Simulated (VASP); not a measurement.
# MnV (Pm-3m) in VASP: single point with PBEsol

Aim: the single point of MnV with PBEsol.

Everything below comes from runs of VASP 6.6.1. Logs are shortened: lines on timing, memory, paths and dates and some standing lists are left out, and cuts for length are marked.

## (1) The structure

It takes space group Pm-3m (No. 221, cubic). The conventional cell has a = 2.900 Å, b = 2.900 Å, c = 2.900 Å, α = 90.00°, β = 90.00°, γ = 90.00°. Mn (site symmetry m-3m) is surrounded by 8 V at 2.51 Å. Around V (site symmetry m-3m) lie 8 Mn at 2.51 Å.

## (2) Single point, PBEsol

INCAR

```
SYSTEM = MnV
ALGO = Fast ; EDIFF = 1E-6
ENCUT = 520 ; GGA = PS
ISIF = 2 ; ISMEAR = 0
LASPH = .TRUE. ; LCHARG = .TRUE.
LELF = .TRUE. ; LREAL = .FALSE.
LVHAR = .TRUE. ; LWAVE = .FALSE.
NBANDS = 20 ; NELM = 100
PREC = Accurate ; SIGMA = 0.15
```

KPOINTS

```
k-points
0
G
  18 18 18
  0 0 0
```

POSCAR

```
MnV
1.0
    2.9000000000      0.0000000000      0.0000000000
    0.0000000000      2.9000000000      0.0000000000
    0.0000000000      0.0000000000      2.9000000000
Mn V
1 1
Direct
    0.0000000000      0.0000000000      0.0000000000
    0.5000000000      0.5000000000      0.5000000000
```

Potentials or basis: VASP PAW PBE potentials, release 64 (Mn_pv, V_sv).

The run is started by

```sh
$ cat potpaw_PBE.64/Mn_pv/POTCAR potpaw_PBE.64/V_sv/POTCAR > POTCAR
$ mpirun -np 1 vasp_std > vasp.out
```

OUTCAR:

```text
SYSTEM = MnV
   EDIFF = 1E-6
   ENCUT = 520
   GGA = PS
   ISIF = 2
   ISMEAR = 0
   LASPH = .TRUE.
   LREAL = .FALSE.
   NELM = 100
   PREC = Accurate

 ion  position               nearest neighbor table
   1  0.000  0.000  0.000-   2 2.51   2 2.51   2 2.51   2 2.51   2 2.51   2 2.51   2 2.51   2 2.51

   2  0.500  0.500  0.500-   1 2.51   1 2.51   1 2.51   1 2.51   1 2.51   1 2.51   1 2.51   1 2.51

  LATTYP: Found a simple cubic cell.
 ALAT       =     2.9000000000

  Lattice vectors:

 A1 = (   2.9000000000,   0.0000000000,   0.0000000000)
 A2 = (   0.0000000000,   2.9000000000,   0.0000000000)
 A3 = (   0.0000000000,   0.0000000000,   2.9000000000)

Analysis of symmetry for initial positions (statically):
=====================================================================
 Subroutine PRICEL returns:
 Original cell was already a primitive cell.

 Routine SETGRP: Setting up the symmetry group for a
 simple cubic supercell.

 Subroutine GETGRP returns: Found 48 space group operations
 (whereof 48 operations were pure point group operations)
 out of a pool of 48 trial point group operations.

The static configuration has the point symmetry O_h .

Analysis of symmetry for dynamics (positions and initial velocities):
=====================================================================
 Subroutine PRICEL returns:
 Original cell was already a primitive cell.

 Routine SETGRP: Setting up the symmetry group for a
 simple cubic supercell.

 Subroutine GETGRP returns: Found 48 space group operations
 (whereof 48 operations were pure point group operations)
 out of a pool of 48 trial point group operations.

The dynamic configuration has the point symmetry O_h .

 Subroutine INISYM returns: Found 48 space group operations
 (whereof 48 operations are pure point group operations),
 and found     1 'primitive' translations

----------------------------------------------------------------------------------------

                                     Primitive cell

  volume of cell :      24.3890

  direct lattice vectors                    reciprocal lattice vectors
     2.900000000  0.000000000  0.000000000     0.344827586  0.000000000  0.000000000
     0.000000000  2.900000000  0.000000000     0.000000000  0.344827586  0.000000000
     0.000000000  0.000000000  2.900000000     0.000000000  0.000000000  0.344827586

  length of vectors
     2.900000000  2.900000000  2.900000000     0.344827586  0.344827586  0.344827586

  position of ions in fractional coordinates (direct lattice)
     0.000000000  0.000000000  0.000000000
     0.500000000  0.500000000  0.500000000

  ion indices of the primitive-cell ions
   primitive index   ion index
                 1           1
                 2           2

----------------------------------------------------------------------------------------

 KPOINTS: k-points

Automatic generation of k-mesh.
 Grid dimensions read from file:
 generate k-points for:   18   18   18

 Generating k-lattice:

  Cartesian coordinates                     Fractional coordinates (reciprocal lattice)
     0.019157088  0.000000000  0.000000000     0.055555556  0.000000000  0.000000000
     0.000000000  0.019157088  0.000000000     0.000000000  0.055555556  0.000000000
     0.000000000  0.000000000  0.019157088     0.000000000  0.000000000  0.055555556

  Length of vectors
     0.019157088  0.019157088  0.019157088

  Shift w.r.t. Gamma in fractional coordinates (k-lattice)
     0.000000000  0.000000000  0.000000000

 Subroutine IBZKPT returns following result:
 ===========================================

 Found    220 irreducible k-points:

 Following reciprocal coordinates:
            Coordinates               Weight
  0.000000  0.000000  0.000000      1.000000
  0.055556  0.000000  0.000000      6.000000
  0.111111  0.000000  0.000000      6.000000
  0.166667  0.000000  0.000000      6.000000
  0.222222  0.000000  0.000000      6.000000
  0.277778  0.000000  0.000000      6.000000
[... 16 lines left out ...]
  0.277778  0.111111  0.000000     24.000000
  0.333333  0.111111  0.000000     24.000000
 [... further k-points ...]
   k-points           NKPTS =    220   k-points in BZ     NKDIM =    220   number of bands    NBANDS=     20
   number of dos      NEDOS =    301   number of ions     NIONS =      2
   total plane-waves  NPLWV =  13824
   dimension x,y,z NGX =    24 NGY =   24 NGZ =   24
   dimension x,y,z NGXF=    48 NGYF=   48 NGZF=   48
   ions per type =               1   1
   NGX,Y,Z   is equivalent  to a cutoff of  13.76, 13.76, 13.76 a.u.
   NGXF,Y,Z  is equivalent  to a cutoff of  27.52, 27.52, 27.52 a.u.
 SYSTEM =  MnV
   PREC   = accura    normal or accurate (medium, high low for compatibility)
   ISTART =      0    job   : 0-new  1-cont  2-samecut
   ICHARG =      2    charge: 1-file 2-atom 10-const
   ISPIN  =      1    spin polarized calculation?
   LNONCOLLINEAR =      F non collinear calculations
   LSORBIT =      F    spin-orbit coupling
   LASPH  =      T    aspherical Exc in radial PAW
   ENCUT  =  520.0 eV  38.22 Ry    6.18 a.u.   5.39  5.39  5.39*2*pi/ulx,y,z
   NELM   =    100;   NELMIN=  2; NELMDL= -5     # of ELM steps
   EDIFF  = 0.1E-05   stopping-criterion for ELM
   LREAL  =      F    real-space projection
   EDIFFG = 0.1E-04   stopping-criterion for IOM
   NSW    =      0    number of steps for IOM
   IBRION =     -1    ionic relax: 0-MD 1-quasi-New 2-CG
   NFREE  =      0    steps in history (QN), initial steepest desc. (CG)
   ISIF   =      2    stress and relaxation
   ISYM   =      2    0-nonsym 1-usesym 2-fastsym
   POTIM  = 0.5000    time-step for ionic-motion
   TEBEG  =    0.0;   TEEND  =   0.0 temperature during run
   PSTRESS=    0.0 pullay stress
   NELECT =      26.0000    total number of electrons
   NUPDOWN=      -1.0000    fix difference up-down
   EMIN   =  10.00;   EMAX   =-10.00  energy-range for DOS
   EFERMI =   0.00;   METHOD = LEGACY
   ISMEAR =     0;   SIGMA  =   0.15  broadening in eV -4-tet -1-fermi 0-gaus
   EFERMI_NEDOS =   21; number of points for ismear=-14 and -15
   IALGO  =     68    algorithm
   IMIX   =      4    mixing-type and parameters
     AMIX     =   0.40;   BMIX     =  1.00
     AMIX_MAG =   1.60;   BMIX_MAG =  1.00
  volume/ion in A,a.u.               =      12.19        82.29
  Fermi-wavevector in a.u.,A,eV,Ry     =   1.672379  3.160337 38.053459  2.796850
  Thomas-Fermi vector in A             =   2.757536
   LORBIT       =      0    0 simple, 1 ext, 2 COOP (PROOUT), +10 PAW based schemes
   GGA     = PS    functional components
   LHFCALC =     F    Hartree Fock is set to
   AEXX    =    0.0000 exact exchange contribution
   IVDW    =     0    specifies the selected vdW correction
   LEPSILON=     F    determine dielectric tensor
   LRPA    =     F    only Hartree local field effects (RPA)
 non-spin polarized calculation
 RMM-DIIS sequential band-by-band and
 Gauss-broadening in eV      SIGMA  =   0.15
  energy-cutoff  :      520.00
  volume of cell :       24.39
 maximum number of plane-waves:       691
 NGX is ok and might be reduce to    24
   NGX = 11   NGY = 11   NGZ = 11

 number of electron      25.9999997 magnetization

 Free energy of the ion-electron system (eV)
  ---------------------------------------------------
  ext. energy  EPLUGINS =         0.00000000
  ---------------------------------------------------
  free energy    TOTEN  =       -19.89860186 eV

  energy without entropy =      -19.89095781  energy(sigma->0) =      -19.89477984

 E-fermi :  10.0643     XC(G=0): -13.5392

 val. band max:       10.0591797335   @ k =   0.3333   0.0556   0.0556
 cond. band min:      10.0655917019   @ k =   0.3889   0.1111   0.0556
 fundamental gap:      0.0064119683
 Fermi energy:        10.0643219774

 k-point     1 :       0.0000    0.0000    0.0000
  band No.  band energies     occupation
      1     -54.0283      2.00000
      2     -37.6614      2.00000
      3     -37.6614      2.00000
      4     -37.6614      2.00000
      5     -27.8471      2.00000
      6     -27.8471      2.00000
[... 12 lines left out ...]
     19      20.2024      0.00000
     20      20.2024      0.00000

 k-point     2 :       0.0556    0.0000    0.0000
  band No.  band energies     occupation
      1     -54.0276      2.00000
      2     -37.6637      2.00000
      3     -37.6610      2.00000
      4     -37.6610      2.00000
      5     -27.8546      2.00000
      6     -27.8468      2.00000
[... 12 lines left out ...]
     19      19.8702      0.00000
     20      20.3567      0.00000

 k-point     3 :       0.1111    0.0000    0.0000
  band No.  band energies     occupation
      1     -54.0257      2.00000
      2     -37.6705      2.00000
      3     -37.6599      2.00000
      4     -37.6599      2.00000
      5     -27.8763      2.00000
      6     -27.8461      2.00000
[... 12 lines left out ...]
     19      19.0311      0.00000
     20      20.7962      0.00000

 k-point     4 :       0.1667    0.0000    0.0000
  band No.  band energies     occupation
      1     -54.0228      2.00000
      2     -37.6808      2.00000
      3     -37.6583      2.00000
      4     -37.6583      2.00000
      5     -27.9094      2.00000
      6     -27.8451      2.00000
[... 12 lines left out ...]
     19      17.9485      0.00000
     20      21.4668      0.00000

 k-point     5 :       0.2222    0.0000    0.0000
  band No.  band energies     occupation
      1     -54.0192      2.00000
      2     -37.6935      2.00000
      3     -37.6564      2.00000
      4     -37.6564      2.00000
      5     -27.9498      2.00000
      6     -27.8438      2.00000
[... 12 lines left out ...]
     19      16.8028      0.00000
     20      22.3115      0.00000
[... 353 lines left out ...]
      6     -27.8719      2.00000
[... 12 lines left out ...]
     19      18.3035      0.00000
     20      20.2946      0.00000

 k-point    22 :       0.2222    0.1111    0.0000
  band No.  band energies     occupation
      1     -54.0165      2.00000
      2     -37.6933      2.00000
      3     -37.6661      2.00000
      4     -37.6552      2.00000
      5     -27.9473      2.00000
      6     -27.8702      2.00000
[... 12 lines left out ...]
     19      17.1483      0.00000
     20      20.9909      0.00000

 k-point    23 :       0.2778    0.1111    0.0000
  band No.  band energies     occupation
      1     -54.0126      2.00000
      2     -37.7070      2.00000
      3     -37.6645      2.00000
      4     -37.6532      2.00000
      5     -27.9890      2.00000
      6     -27.8681      2.00000
[... 12 lines left out ...]
     19      16.0131      0.00000
     20      21.7864      0.00000

 k-point    24 :       0.3333    0.1111    0.0000
  band No.  band energies     occupation
      1     -54.0090      2.00000
      2     -37.7199      2.00000
      3     -37.6630      2.00000
      4     -37.6513      2.00000
      5     -28.0279      2.00000
      6     -27.8661      2.00000
[... 12 lines left out ...]
     19      14.9853      0.00000
     20      22.6236      0.00000

 [... further k-points ...]
[... 5 lines left out ...]
  --------------------------------------------------------------------------------------
  -------------------------------------------------------------------------------------
  Total       -2.2887500     -2.2887500     -2.2887500     -0.0000000      0.0000000     -0.0000000
  in kB     -150.3539870   -150.3539870   -150.3539870     -0.0000000      0.0000000     -0.0000000
  external PRESSURE =    -150.3539870 kB  Pullay stress =       0.0000000 kB

 VOLUME and BASIS-vectors are now :
 -----------------------------------------------------------------------------
  energy-cutoff  :      520.00
  volume of cell :       24.39
      direct lattice vectors                 reciprocal lattice vectors
     2.900000000  0.000000000  0.000000000     0.344827586  0.000000000  0.000000000
     0.000000000  2.900000000  0.000000000     0.000000000  0.344827586  0.000000000
     0.000000000  0.000000000  2.900000000     0.000000000  0.000000000  0.344827586

 POSITION                                       TOTAL-FORCE (eV/Angst)
 -----------------------------------------------------------------------------------
      0.00000      0.00000      0.00000         0.000000      0.000000      0.000000
      1.45000      1.45000      1.45000         0.000000      0.000000      0.000000
 -----------------------------------------------------------------------------------
    total drift:                                0.000000      0.000000     -0.000000

  FREE ENERGIE OF THE ION-ELECTRON SYSTEM (eV)
  ---------------------------------------------------
  free  energy   TOTEN  =       -19.8986018604 eV

  energy  without entropy=      -19.8909578111  energy(sigma->0) =      -19.89477984
```

It took 29 s on 1 thread of Intel Xeon 6975P-C (Granite Rapids), shared host; peak memory 0.22 GiB.

Results:

- Free energy: -19.8986 eV
- Pressure: -15.0 GPa
- Band gap on the k mesh: none (metal or under the smearing width)

Levels at points of the mesh, in eV from the Fermi level:
| k point | band 9 | band 10 | band 11 | band 12 | band 13 | band 14 | band 15 | band 16 | band 17 | band 18 |
| --- | --- | --- | --- | --- | --- | --- | --- | --- | --- | --- |
| (0.00, 0.00, 0.00) | -3.96 | -3.96 | -0.81 | -0.81 | -0.81 | 1.18 | 1.18 | 2.62 | 2.62 | 2.62 |
| (0.50, 0.00, 0.00) | -3.75 | -1.88 | -1.27 | -0.66 | -0.66 | 0.16 | 0.19 | 0.19 | 1.49 | 1.68 |
| (0.50, 0.50, 0.00) | -3.97 | -2.20 | -2.20 | 0.76 | 0.86 | 1.07 | 1.07 | 1.44 | 2.32 | 2.89 |
| (0.50, 0.50, 0.50) | -2.12 | -2.12 | -2.11 | -2.11 | -2.11 | 0.81 | 0.81 | 2.39 | 2.39 | 9.67 |

Caveat: so large a pressure means that the cell lies far from this level's equilibrium, or that cutoff or potentials fall short; the potentials were made for another functional, which shifts forces and pressure. Spin polarisation is off, so any magnetic state and its effect on volume and gap are missing.
